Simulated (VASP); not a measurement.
Energy against volume of HgS (zinc blende). Calculation: optB86b-vdW, VASP's PBE PAW potentials (set 64) (plane waves; VASP 6.6.1).

| V (Å³/atom) | E (eV/atom) |
|---|---|
| 24.731 | -0.19431 |
| 25.520 | -0.20879 |
| 26.309 | -0.21342 |
| 27.098 | -0.20982 |
| 27.888 | -0.19932 |

**Question.** Fit a third-order Birch-Murnaghan equation of state.

**Answer.** 
```json
{
 "volume_per_atom": "26.34 Å³/atom",
 "bulk_modulus": "55.3 GPa",
 "pressure_derivative_of_the_bulk_modulus": "4.95",
 "lattice_constant_a": "5.950 Å"
}
```

Measured: a 5.841 Å at 295 K (computed value off by +1.9 %), as given by Cardona et al., (2009), arXiv:0908.2634. The calculation is for a static lattice, while the measured a holds thermal and zero-point effects, which are part of the difference.

The compound is HgS in the zinc blende structure, metacinnabar; cinnabar is the stable form. It was relaxed first, which changed the volume by +5 %.
